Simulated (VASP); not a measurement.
Write the native input for VASP 6.6.1 that does the following.

```
Task                   : single point
Functional             : PBE
Potentials or basis    : VASP PAW PBE potentials, release 64 (I, Mn_pv)
Cutoff                 : 520 eV
k mesh                 : 7 × 7 × 4
Occupations            : fermi-dirac, width 0.05 eV
Spin                   : collinear spin, ferromagnetic start
Starting moments       : [0.0, 0.0, 4.0] μB
Further INCAR settings : ALGO = Normal; EDIFF = 1e-07; NBANDS = 24
```

The structure of MnI2 lies in POSCAR:

```
MnI2
1.0
    4.1600000000      0.0000000000      0.0000000000
   -2.0800000000      3.6026656797      0.0000000000
    0.0000000000      0.0000000000      6.8200000000
I Mn
2 1
Direct
    0.6666666667      0.3333333333      0.7500000000
    0.3333333333      0.6666666667      0.2500000000
    0.0000000000      0.0000000000      0.0000000000
```

One way to write it, as run:

INCAR

```
SYSTEM = MnI2
PREC = Accurate
ENCUT = 520
EDIFF = 1E-7
ISMEAR = -1
SIGMA = 0.05
LREAL = .FALSE.
LASPH = .TRUE.
NELM = 150
ALGO = Normal
ISIF = 2
LWAVE = .FALSE.
LCHARG = .FALSE.
ISPIN = 2
MAGMOM = 0 0 4
LORBIT = 11
LMAXMIX = 4
GGA = PE
NBANDS = 24
```

KPOINTS

```
Automatic mesh
0
G
  7 7 4
  0 0 0
```

Potentials or basis: VASP PAW PBE potentials, release 64 (I, Mn_pv).

Launch:

```sh
$ cat potpaw_PBE.64/I/POTCAR potpaw_PBE.64/Mn_pv/POTCAR > POTCAR
$ mpirun -np 1 vasp_std > vasp.out
```

Results of the run:

* Pressure: -0.5 GPa
* Largest force: 0.382 eV/Å
* Band gap on the k mesh: 1.16 eV, indirect (least direct gap 1.30 eV)
* Net moment: 5.00 μB per cell
* Site moments: I +0.10; Mn +4.39 μB
* Valence electrons inside the program's atomic spheres: I 4.30; Mn 11.24

Caveat: spin-orbit coupling is left out, which moves the levels of the heavy elements; an odd mesh through Γ misses points on the zone boundary, where band edges often lie; the cell's inner coordinates are idealised or old, which leaves forces on the atoms; this functional lacks dispersion, which binds the layers, so the pressure and a relaxed spacing across them are unreliable.

It took 3.1 min on 1 thread of Intel(R) Xeon(R) Platinum 8375C CPU @ 2.90GHz (Ice Lake), with other jobs on the host, peak memory 0.32 GiB.
